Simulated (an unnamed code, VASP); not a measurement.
# AlRu in two plane-wave programs

One calculation is typed for both programs; each brings its own data sets. How far apart do they land? The cell is taken from a series of runs on this material, whose earlier steps may have relaxed, scaled, displaced or heated it; both programs get it as it stands.

Program: the unnamed code. Level of theory: plane waves, with VASP 6.6.1 beside it; PBEsol. Results are calculated unless marked as measured.

**1. The structure**

Symmetry: P4/mmm, No. 123, tetragonal system. Conventional cell: a = 3.095 Å, b = 3.095 Å, c = 2.876 Å, α = 90.00°, β = 90.00°, γ = 90.00°. Nearest to Al lie 8 Ru at 2.62 Å and 2 Al at 2.88 Å. Nearest to Ru lie 8 Al at 2.62 Å and 2 Ru at 2.88 Å. Farther neighbours are not listed.

Coordinates:

```cif
data_structure
_symmetry_space_group_name_H-M 'P 1'
_symmetry_Int_Tables_number 1
_cell_length_a 3.0950
_cell_length_b 3.0950
_cell_length_c 2.8762
_cell_angle_alpha 90.000
_cell_angle_beta 90.000
_cell_angle_gamma 90.000
_cell_volume 27.55
loop_
_atom_site_label
_atom_site_type_symbol
_atom_site_fract_x
_atom_site_fract_y
_atom_site_fract_z
_atom_site_occupancy
Al1 Al 0.00000 0.00000 0.00000 1
Ru2 Ru 0.50000 0.50000 0.50000 1
```

**2. VASP: zone-centre phonons, PBEsol**

Second derivatives magnify differences that forces hide, and they need a tight electronic threshold.

Lines of VASP's logs that name or quote its potential files are left out.

File INCAR:

```
SYSTEM = AlRu
PREC = Accurate
ENCUT = 500
EDIFF = 1E-08
NELM = 120
ISMEAR = 1
SIGMA = 0.2
LREAL = .FALSE.
ALGO = Normal
GGA = PS
NBANDS = 14
LASPH = .TRUE.
LORBIT = 11
LWAVE = .FALSE.
LCHARG = .FALSE.
ISIF = 2
IBRION = 8
GGA_COMPAT = .FALSE.
KPAR = 2
```

File POSCAR:

```
AlRu
1.0
    3.0950467057      0.0000000000      0.0000000000
    0.0000000000      3.0950467057      0.0000000000
    0.0000000000      0.0000000000      2.8761898597
Al Ru
1 1
Direct
    0.0000000000      0.0000000000      0.0000000000
    0.5000000000      0.5000000000      0.5000000000
```

File KPOINTS:

```
Automatic mesh
0
Gamma
16 16 16
0 0 0
```

The projector-augmented-wave data sets are Al and Ru_pv (PBE family, release 64).

Run with:

```
$ mpirun -np 2 vasp_std
```

Numbers of over 12 decimals in the logs are rounded to 6 here.

Log:

```text
[banner, memory and clock lines left out]
running    2 mpi-ranks, on    1 nodes
 distrk:  each k-point on    1 cores,    2 groups
 distr:  one band on    1 cores,    1 groups

 POSCAR found type information on POSCAR AlRu
 POSCAR found :  2 types and       2 ions
|                                                                             |
|               ----> ADVICE to this user running VASP <----                  |
|                                                                             |
|     You enforced a specific xc type in the INCAR file but a different       |
|     [... a line on the potential file left out ...]
|     I HOPE YOU KNOW WHAT YOU ARE DOING!                                     |
|                                                                             |

 LDA part: xc-table for (Slater+PW92), standard interpolation
 POSCAR, INCAR and KPOINTS ok, starting setup
 FFT: planning ... GRIDC
 FFT: planning ... GRID_SOFT
 FFT: planning ... GRID
 WAVECAR not read
 entering main loop
       N       E                     dE             d eps       ncg     rms          rms(c)
DAV:   1     0.110385167560E+03    0.11039E+03   -0.91641E+03 11700   0.109E+03
DAV:   2    -0.143555079408E+02   -0.12474E+03   -0.11912E+03 12612   0.312E+02
DAV:   3    -0.162019436924E+02   -0.18464E+01   -0.18334E+01 14052   0.401E+01
DAV:   4    -0.162171023484E+02   -0.15159E-01   -0.15156E-01 14236   0.369E+00
DAV:   5    -0.162173749923E+02   -0.27264E-03   -0.27263E-03 14618   0.428E-01    0.125E+01
DAV:   6    -0.155502477404E+02    0.66713E+00   -0.31427E+00 11616   0.201E+01    0.241E+00
DAV:   7    -0.154546124109E+02    0.95635E-01   -0.27823E-01 11844   0.620E+00    0.198E+00
DAV:   8    -0.154347180943E+02    0.19894E-01   -0.24195E-02 14304   0.130E+00    0.212E-01
DAV:   9    -0.154344110253E+02    0.30707E-03   -0.74287E-04 14270   0.189E-01    0.133E-01
DAV:  10    -0.154343917266E+02    0.19299E-04   -0.55271E-05 14096   0.804E-02    0.111E-02
DAV:  11    -0.154343898664E+02    0.18602E-05   -0.63406E-06 14484   0.268E-02    0.848E-03
DAV:  12    -0.154343896326E+02    0.23372E-06   -0.28682E-07 14870   0.566E-03    0.204E-03
DAV:  13    -0.154343894765E+02    0.15614E-06   -0.11700E-08 10956   0.122E-03    0.290E-04
DAV:  14    -0.154343894735E+02    0.29584E-08   -0.12541E-09 10176   0.374E-04
   1 F= -.15434389E+02 E0= -.15434131E+02  d E =-.776853E-03
 Linear response reoptimize wavefunctions to high precision
DAV:   1    -0.154343894691E+02    0.44786E-08   -0.21737E-10  9840   0.145E-04
DAV:   2    -0.154343894691E+02    0.13642E-11   -0.59003E-11 10044   0.646E-05
 Linear response DOF=           4
 Linear response progress:
  Degree of freedom:   1/  4
       N       E                     dE             d eps       ncg     rms          rms(c)
RMM:   1    -0.696577836256E-02   -0.69658E-02    0.58261E-03 38505   0.110E+00
RMM:   2    -0.646491601244E-02    0.50086E-03   -0.45823E-04 31129   0.150E-01    0.628E-02
RMM:   3    -0.640140627293E-02    0.63510E-04   -0.20243E-04 30025   0.842E-02    0.292E-02
RMM:   4    -0.647039470953E-02   -0.68988E-04   -0.91822E-05 32083   0.543E-02    0.763E-03
RMM:   5    -0.647326589172E-02   -0.28712E-05   -0.30444E-06 30779   0.160E-02    0.201E-03
RMM:   6    -0.647661016432E-02   -0.33443E-05   -0.26335E-07 34523   0.439E-03    0.938E-04
RMM:   7    -0.647510178696E-02    0.15084E-05   -0.22417E-08 33003   0.125E-03    0.133E-04
RMM:   8    -0.647535206864E-02   -0.25028E-06    0.40954E-09 35024   0.344E-04    0.940E-05
RMM:   9    -0.647548304154E-02   -0.13097E-06   -0.51952E-09 37153   0.110E-04    0.391E-05
RMM:  10    -0.647550165206E-02   -0.18611E-07   -0.33315E-09 36249   0.466E-05    0.331E-06
RMM:  11    -0.647550256343E-02   -0.91138E-09   -0.72742E-10 39795   0.274E-05    0.274E-06
 first order change of Fermi-energy   0.16799E-03
 force on displaced ion       1 direction 1 :  -6.897   0.000   0.000
 Linear response progress:
  Degree of freedom:   2/  4
       N       E                     dE             d eps       ncg     rms          rms(c)
RMM:   1    -0.551281576157E-02   -0.55128E-02    0.92683E-04 21510   0.897E-01
RMM:   2    -0.518047193373E-02    0.33234E-03   -0.29004E-04 16996   0.121E-01    0.510E-02
RMM:   3    -0.516425683377E-02    0.16215E-04   -0.88130E-05 16627   0.588E-02    0.261E-02
RMM:   4    -0.522232679872E-02   -0.58070E-04   -0.51665E-05 17766   0.429E-02    0.620E-03
RMM:   5    -0.522652521645E-02   -0.41984E-05   -0.14329E-06 17202   0.112E-02    0.135E-03
RMM:   6    -0.522763731885E-02   -0.11121E-05   -0.93829E-08 19563   0.279E-03    0.618E-04
RMM:   7    -0.522693934704E-02    0.69797E-06   -0.98680E-09 18341   0.854E-04    0.975E-05
RMM:   8    -0.522709142350E-02   -0.15208E-06   -0.23570E-09 20388   0.250E-04    0.558E-05
RMM:   9    -0.522719012754E-02   -0.98704E-07   -0.11671E-09 19766   0.770E-05    0.264E-05
RMM:  10    -0.522720062449E-02   -0.10497E-07   -0.19256E-09 20422   0.329E-05    0.174E-06
RMM:  11    -0.522720082398E-02   -0.19948E-09   -0.12561E-09 20711   0.213E-05    0.109E-06
 first order change of Fermi-energy  -0.28803E-03
 force on displaced ion       1 direction 3 :   0.000   0.000  -6.333
 Linear response progress:
  Degree of freedom:   3/  4
       N       E                     dE             d eps       ncg     rms          rms(c)
RMM:   1    -0.549734895501E+00   -0.54973E+00    0.38133E+00 21392   0.644E+01
RMM:   2    -0.657742420602E+00   -0.10801E+00   -0.12191E-01 30376   0.308E+00    0.162E-01
RMM:   3    -0.657959482668E+00   -0.21706E-03   -0.20597E-03 35715   0.349E-01    0.919E-02
RMM:   4    -0.657383453539E+00    0.57603E-03   -0.24826E-04 35751   0.149E-01    0.215E-02
RMM:   5    -0.657300114725E+00    0.83339E-04   -0.22499E-05 38540   0.385E-02    0.111E-02
RMM:   6    -0.657216241157E+00    0.83874E-04   -0.24090E-06 38622   0.121E-02    0.896E-04
RMM:   7    -0.657216730849E+00   -0.48969E-06   -0.40319E-07 40124   0.271E-03    0.401E-04
RMM:   8    -0.657217745742E+00   -0.10149E-05   -0.28087E-07 40084   0.108E-03    0.137E-04
RMM:   9    -0.657218636522E+00   -0.89078E-06   -0.18776E-07 41945   0.568E-04    0.799E-05
RMM:  10    -0.657219954360E+00   -0.13178E-05   -0.13862E-07 42022   0.379E-04    0.128E-05
RMM:  11    -0.657219998370E+00   -0.44010E-07   -0.78440E-08 45874   0.253E-04    0.573E-06
RMM:  12    -0.657219955844E+00    0.42526E-07   -0.32159E-08 42710   0.207E-04    0.304E-06
RMM:  13    -0.657219922591E+00    0.33253E-07   -0.24065E-08 43263   0.178E-04    0.114E-06
RMM:  14    -0.657219929430E+00   -0.68398E-08   -0.25275E-08 43525   0.160E-04    0.108E-06
 first order change of Fermi-energy   0.83282E-03
 force on displaced ion       2 direction 1 :  -6.907   0.000   0.000
 Linear response progress:
  Degree of freedom:   4/  4
       N       E                     dE             d eps       ncg     rms          rms(c)
RMM:   1    -0.537974676043E+00   -0.53797E+00    0.35818E+00 12003   0.638E+01
RMM:   2    -0.642939571529E+00   -0.10496E+00   -0.11718E-01 16915   0.300E+00    0.146E-01
RMM:   3    -0.642852887824E+00    0.86684E-04   -0.20804E-03 19736   0.348E-01    0.811E-02
RMM:   4    -0.642026233061E+00    0.82665E-03   -0.23391E-04 20079   0.142E-01    0.221E-02
RMM:   5    -0.641936599128E+00    0.89634E-04   -0.19095E-05 20852   0.355E-02    0.798E-03
RMM:   6    -0.641890405138E+00    0.46194E-04   -0.21436E-06 21987   0.109E-02    0.147E-03
RMM:   7    -0.641890696898E+00   -0.29176E-06   -0.30673E-07 21663   0.271E-03    0.465E-04
RMM:   8    -0.641890876706E+00   -0.17981E-06   -0.21796E-07 22189   0.112E-03    0.219E-04
RMM:   9    -0.641891486185E+00   -0.60948E-06   -0.17482E-07 22544   0.633E-04    0.780E-05
RMM:  10    -0.641892743266E+00   -0.12571E-05   -0.86699E-08 23452   0.361E-04    0.121E-05
RMM:  11    -0.641892594533E+00    0.14873E-06   -0.74320E-08 23829   0.238E-04    0.633E-06
RMM:  12    -0.641892596173E+00   -0.16395E-08   -0.44659E-08 23667   0.191E-04    0.200E-06
 first order change of Fermi-energy   0.22488E-02
 force on displaced ion       2 direction 3 :   0.000   0.000  -6.341
 Linear response finished
```

Hardware: 2 MPI ranks of Intel Xeon 6975P-C (Granite Rapids), shared host.

From OUTCAR (step 2):

```text
ion  position               nearest neighbor table
   1  0.000  0.000  0.000-   2 2.62   2 2.62   2 2.62   2 2.62   2 2.62   2 2.62   2 2.62   2 2.62

  LATTYP: Found a simple tetragonal cell.
 ALAT       =     3.0950467057
 C/A-ratio  =     0.9292880312

 Subroutine GETGRP returns: Found 16 space group operations
 (whereof 16 operations were pure point group operations)

The static configuration has the point symmetry D_4h.

 Found    405 irreducible k-points:

   k-points           NKPTS =    405   k-points in BZ     NKDIM =    405   number of bands    NBANDS=     14

   dimension x,y,z NGX =    24 NGY =   24 NGZ =   24
   dimension x,y,z NGXF=    48 NGYF=   48 NGZF=   48

   ENCUT  =  500.0 eV  36.75 Ry    6.06 a.u.   5.64  5.64  5.24*2*pi/ulx,y,z

   NELECT =      17.0000    total number of electrons

 k-points in reciprocal lattice and weights: Automatic mesh
   0.00000000  0.00000000  0.00000000       0.000
   0.06250000  0.00000000  0.00000000       0.001
   0.12500000  0.00000000  0.00000000       0.001
   0.18750000  0.00000000  0.00000000       0.001
   0.25000000  0.00000000  0.00000000       0.001
   0.31250000  0.00000000  0.00000000       0.001
   0.37500000  0.00000000  0.00000000       0.001
   0.43750000  0.00000000  0.00000000       0.001
   0.50000000  0.00000000  0.00000000       0.000
[...]
0.50000000  0.43750000  0.50000000       0.001
   0.50000000  0.50000000  0.50000000       0.000

 average (electrostatic) potential at core
       1 -68.7710       2 -68.4207

  Total       -2.1185876     -2.1185876      0.0161158      0.0000000     -0.0000000     -0.0000000
  in kB     -123.1983956   -123.1983956      0.9371558      0.0000000     -0.0000000     -0.0000000
  external PRESSURE =     -81.8198784 kB  Pullay stress =       0.0000000 kB

  energy-cutoff  :      500.00
  volume of cell :       27.55
      direct lattice vectors                 reciprocal lattice vectors
     3.095046706  0.000000000  0.000000000     0.323096901  0.000000000  0.000000000
     0.000000000  3.095046706  0.000000000     0.000000000  0.323096901  0.000000000
     0.000000000  0.000000000  2.876189860     0.000000000  0.000000000  0.347682194

 POSITION                                       TOTAL-FORCE (eV/Angst)
 -----------------------------------------------------------------------------------
      0.00000      0.00000      0.00000         0.000000      0.000000      0.000000
      1.54752      1.54752      1.43809         0.000000      0.000000      0.000000
 -----------------------------------------------------------------------------------
    total drift:                                0.000000     -0.000000     -0.000000

 Eigenvectors and eigenvalues of the dynamical matrix
 ----------------------------------------------------

   1 f  =    8.898389 THz    55.910225 2PiTHz  296.818299 cm-1    36.800762 meV
             X         Y         Z           dx          dy          dz
      0.000000  0.000000  0.000000     0.888291   -0.000000   -0.000000
      1.547523  1.547523  1.438095    -0.459280    0.000000    0.000000

   2 f  =    8.898389 THz    55.910225 2PiTHz  296.818299 cm-1    36.800762 meV
             X         Y         Z           dx          dy          dz
      0.000000  0.000000  0.000000    -0.000000   -0.888291    0.000000
      1.547523  1.547523  1.438095     0.000000    0.459280    0.000000

   3 f  =    8.526471 THz    53.573396 2PiTHz  284.412451 cm-1    35.262634 meV
             X         Y         Z           dx          dy          dz
      0.000000  0.000000  0.000000    -0.000000   -0.000000   -0.888300
      1.547523  1.547523  1.438095     0.000000    0.000000    0.459264

   4 f/i=    0.002282 THz     0.014339 2PiTHz    0.076124 cm-1     0.009438 meV
             X         Y         Z           dx          dy          dz
      0.000000  0.000000  0.000000    -0.000000   -0.000000   -0.459264
      1.547523  1.547523  1.438095     0.000000    0.000000   -0.888300

   5 f/i=    0.002543 THz     0.015977 2PiTHz    0.084820 cm-1     0.010516 meV
             X         Y         Z           dx          dy          dz
      0.000000  0.000000  0.000000     0.366649    0.276598   -0.000000
      1.547523  1.547523  1.438095     0.709134    0.534968    0.000000

   6 f/i=    0.002543 THz     0.015977 2PiTHz    0.084820 cm-1     0.010516 meV
             X         Y         Z           dx          dy          dz
      0.000000  0.000000  0.000000    -0.276598    0.366649   -0.000000
      1.547523  1.547523  1.438095    -0.534968    0.709134    0.000000

 ELASTIC MODULI CONTR FROM IONIC RELAXATION (kBar)
 Direction    XX          YY          ZZ          XY          YZ          ZX
 --------------------------------------------------------------------------------
 XX           0.0000      0.0000      0.0000      0.0000      0.0000      0.0000
 YY           0.0000      0.0000      0.0000      0.0000      0.0000      0.0000
 ZZ           0.0000      0.0000      0.0000      0.0000      0.0000      0.0000
 XY           0.0000      0.0000      0.0000      0.0000      0.0000      0.0000
 YZ           0.0000      0.0000      0.0000      0.0000      0.0000      0.0000
 ZX           0.0000      0.0000      0.0000      0.0000      0.0000      0.0000
 --------------------------------------------------------------------------------
```

This run has no spin polarisation. Its electron count is odd, so without a moment it is a metal by construction.

(Part 1 of 2 ends here.)

[Lines on the potential files, build, host, timing and source positions are cut from VASP's logs without a mark.]

[Logs are printed without paths, hosts, clocks, repeated set-up lines and the standing remarks that a program may print on its own settings, such as how far it seeks lower states.]

[Hosts, paths, dates, database ids (printed as entryN), source tags and the programs' standing remarks are cut or masked in the printed files.]

[VASP runs that did not converge can be left out without a line of their own.]
